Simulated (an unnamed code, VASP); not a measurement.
# BiTeBr: VASP beside the unnamed code, part 2 of 3

Aim: how closely do two programs agree when they are given the same cell, functional and k mesh?

VASP 6.6.1 and the unnamed code.

So far: Starting point; VASP: zone-centre phonons, LDA.

In doubt: the program warns that the response may not be converged on this k-mesh, which bears on dielectric and field responses.

### 2. VASP: zone-centre phonons, LDA (continued)

Level of this step: LDA; plane waves and PAW (Bi_d, Te, Br) (VASP).

OUTCAR, selected parts (step 2):

```text
ion  position               nearest neighbor table
   1  0.000  0.000  0.004-   2 3.02   2 3.02   2 3.02   3 3.07   3 3.07   3 3.07
   2  0.333  0.667  0.256-   1 3.02   1 3.02   1 3.02
   3  0.667  0.333  0.740-   1 3.07   1 3.07   1 3.07

  LATTYP: Found a hexagonal cell.
 ALAT       =     4.3096251506
 C/A-ratio  =     1.5796671363

 Subroutine GETGRP returns: Found  6 space group operations
 (whereof  6 operations were pure point group operations)

The static configuration has the point symmetry C_3v.

 Found     50 irreducible k-points:

   k-points           NKPTS =     50   k-points in BZ     NKDIM =     50   number of bands    NBANDS=     20

   dimension x,y,z NGX =    30 NGY =   30 NGZ =   48
   dimension x,y,z NGXF=    60 NGYF=   60 NGZF=   96

   ENCUT  =  450.0 eV  33.07 Ry    5.75 a.u.   7.45  7.45 11.78*2*pi/ulx,y,z

   NELECT =      28.0000    total number of electrons

 k-points in reciprocal lattice and weights: Automatic mesh
   0.00000000  0.00000000  0.00000000       0.003
   0.12500000 -0.00000000  0.00000000       0.016
   0.25000000 -0.00000000  0.00000000       0.016
   0.37500000  0.00000000  0.00000000       0.016
   0.50000000 -0.00000000  0.00000000       0.008
   0.12500000  0.12500000  0.00000000       0.016
   0.25000000  0.12500000  0.00000000       0.031
   0.37500000  0.12500000  0.00000000       0.031
   0.25000000  0.25000000  0.00000000       0.016
[...]
0.25000000  0.25000000  0.50000000       0.016
   0.37500000  0.25000000  0.50000000       0.016

 average (electrostatic) potential at core
       1-107.7544       2 -91.3859       3 -67.9881

  Total       -1.0955165     -1.0955165     -0.8776384     -0.0000000      0.0000000      0.0000000
  in kB      -16.0293091    -16.0293091    -12.8413745     -0.0000000      0.0000000      0.0000000
  external PRESSURE =     -14.9666642 kB  Pullay stress =       0.0000000 kB

  energy-cutoff  :      450.00
  volume of cell :      109.50
      direct lattice vectors                 reciprocal lattice vectors
     4.309625151  0.000000000  0.000000000     0.232038742  0.133967630  0.000000000
    -2.154812575  3.732244861  0.000000000     0.000000000  0.267935261  0.000000000
     0.000000000  0.000000000  6.807773220     0.000000000  0.000000000  0.146890910

 POSITION                                       TOTAL-FORCE (eV/Angst)
 -----------------------------------------------------------------------------------
      0.00000      0.00000      0.02852        -0.000000      0.000000     -0.000253
     -0.00000      2.48816      1.74450         0.000000     -0.000000      0.001856
      2.15481      1.24408      5.03476         0.000000     -0.000000     -0.001603
 -----------------------------------------------------------------------------------
    total drift:                               -0.000000     -0.000000     -0.000745

 MACROSCOPIC STATIC DIELECTRIC TENSOR (including local field effects in DFT)
 ------------------------------------------------------
          11.538171     0.000000     0.000000
           0.000000    11.538171     0.000000
           0.000000     0.000000     5.766030
 ------------------------------------------------------

 PIEZOELECTRIC TENSOR (including local field effects)  for field in x, y, z        (C/m^2)
          XX          YY          ZZ          XY          YZ          ZX
  --------------------------------------------------------------------------------
  x     0.00000     0.00000     0.00000    -0.08770     0.00000     0.19018
  y    -0.08770     0.08770     0.00000     0.00000     0.19018    -0.00000
  z     0.04525     0.04525     0.07062     0.00000     0.00000     0.00000

 BORN EFFECTIVE CHARGES (including local field effects) (in |e|, cummulative output)
 ---------------------------------------------------------------------------------
 ion    1
    1     5.07141     0.00000     0.00000
    2     0.00000     5.07141     0.00000
    3     0.00000     0.00000     1.32483
 ion    2
    1    -2.14830     0.00000     0.00000
    2     0.00000    -2.14830     0.00000
    3     0.00000     0.00000     0.00800
 ion    3
    1    -2.92311     0.00000     0.00000
    2     0.00000    -2.92311    -0.00000
    3     0.00000     0.00000    -1.33283

 Eigenvectors and eigenvalues of the dynamical matrix
 ----------------------------------------------------

   1 f  =    4.625354 THz    29.061957 2PiTHz  154.285205 cm-1    19.128919 meV
             X         Y         Z           dx          dy          dz
      0.000000  0.000000  0.028516    -0.000000    0.000000   -0.681319
     -0.000000  2.488163  1.744499    -0.000000   -0.000000    0.696453
      2.154813  1.244082  5.034758     0.000000    0.000000    0.225296

   2 f  =    3.364255 THz    21.138240 2PiTHz  112.219483 cm-1    13.913436 meV
             X         Y         Z           dx          dy          dz
      0.000000  0.000000  0.028516    -0.436626   -0.000022   -0.000000
     -0.000000  2.488163  1.744499     0.830527    0.000042    0.000000
      2.154813  1.244082  5.034758    -0.345807   -0.000017   -0.000000

   3 f  =    3.364255 THz    21.138240 2PiTHz  112.219483 cm-1    13.913436 meV
             X         Y         Z           dx          dy          dz
      0.000000  0.000000  0.028516    -0.000022    0.436626   -0.000000
     -0.000000  2.488163  1.744499     0.000042   -0.830527   -0.000000
      2.154813  1.244082  5.034758    -0.000017    0.345807   -0.000000

   4 f  =    3.256170 THz    20.459122 2PiTHz  108.614154 cm-1    13.466433 meV
             X         Y         Z           dx          dy          dz
      0.000000  0.000000  0.028516    -0.000000    0.000000    0.179132
     -0.000000  2.488163  1.744499    -0.000000   -0.000000    0.457066
      2.154813  1.244082  5.034758     0.000000    0.000000   -0.871208

   5 f  =    2.218182 THz    13.937248 2PiTHz   73.990583 cm-1     9.173659 meV
             X         Y         Z           dx          dy          dz
      0.000000  0.000000  0.028516     0.557963   -0.000042   -0.000000
     -0.000000  2.488163  1.744499    -0.051532    0.000004   -0.000000
      2.154813  1.244082  5.034758    -0.828265    0.000062   -0.000000

   6 f  =    2.218182 THz    13.937248 2PiTHz   73.990583 cm-1     9.173659 meV
             X         Y         Z           dx          dy          dz
      0.000000  0.000000  0.028516     0.000042    0.557963    0.000000
     -0.000000  2.488163  1.744499    -0.000004   -0.051532    0.000000
      2.154813  1.244082  5.034758    -0.000062   -0.828265    0.000000

   7 f/i=    0.009123 THz     0.057322 2PiTHz    0.304315 cm-1     0.037730 meV
             X         Y         Z           dx          dy          dz
      0.000000  0.000000  0.028516    -0.000000    0.000000   -0.709730
     -0.000000  2.488163  1.744499    -0.000000    0.000000   -0.553213
      2.154813  1.244082  5.034758    -0.000000    0.000000   -0.436164

   8 f/i=    0.009394 THz     0.059026 2PiTHz    0.313360 cm-1     0.038852 meV
             X         Y         Z           dx          dy          dz
      0.000000  0.000000  0.028516    -0.574882   -0.409324   -0.000000
     -0.000000  2.488163  1.744499    -0.451772   -0.321668   -0.000000
      2.154813  1.244082  5.034758    -0.359163   -0.255729   -0.000000

   9 f/i=    0.009394 THz     0.059026 2PiTHz    0.313360 cm-1     0.038852 meV
             X         Y         Z           dx          dy          dz
      0.000000  0.000000  0.028516     0.409324   -0.574882   -0.000000
     -0.000000  2.488163  1.744499     0.321668   -0.451772   -0.000000
      2.154813  1.244082  5.034758     0.255729   -0.359163   -0.000000

 MACROSCOPIC STATIC DIELECTRIC TENSOR IONIC CONTRIBUTION
 ------------------------------------------------------
          19.962263    -0.000000     0.000000
          -0.000000    19.962263    -0.000000
           0.000000    -0.000000     0.993177
 ------------------------------------------------------

 ELASTIC MODULI CONTR FROM IONIC RELAXATION (kBar)
 Direction    XX          YY          ZZ          XY          YZ          ZX
 --------------------------------------------------------------------------------
 XX        -280.8601    -97.9118   -305.1620     -0.0000    176.5094      0.0000
 YY         -97.9118   -280.8601   -305.1620     -0.0000   -176.5094      0.0000
 ZZ        -305.1620   -305.1620   -492.0177     -0.0000      0.0000      0.0000
 XY          -0.0000     -0.0000     -0.0000    -91.4741      0.0000    173.4891
 YZ         176.5094   -176.5094      0.0000      0.0000   -343.7091     -0.0000
 ZX           0.0000      0.0000      0.0000    173.4891     -0.0000   -333.8336
 --------------------------------------------------------------------------------

 PIEZOELECTRIC TENSOR IONIC CONTR  for field in x, y, z        (C/m^2)
          XX          YY          ZZ          XY          YZ          ZX
  --------------------------------------------------------------------------------
  x    -0.00000     0.00000     0.00000     0.24331     0.00000    -0.17570
  y     0.24331    -0.24331     0.00000    -0.00000    -0.23920     0.00000
  z    -0.26101    -0.26101    -0.40802     0.00000     0.00000    -0.00000
```

Run times and hardware (LDA, BiTeBr, 3 atoms, k-mesh 8×8×6), on shared hosts:

| program | run | cutoff | hardware | wall time |
| --- | --- | --- | --- | --- |
| VASP | DFPT phonons and dielectric response | 450 eV | 4 MPI ranks of AMD EPYC 7R43 (Zen 3) | not given |
| unnamed code | DFPT phonons | 420 eV | 4 threads of Intel Xeon at 2.60GHz (Ice Lake) | 92 s |

[end of part 2 of 3]

[Lines on the potential files, build, host, timing and source positions are cut from VASP's logs without a mark.]

[Logs are printed without paths, hosts, clocks, repeated set-up lines and the standing remarks that a program may print on its own settings, such as how far it seeks lower states.]

[Hosts, paths, dates, database ids (printed as entryN), source tags and the programs' standing remarks are cut or masked in the printed files.]
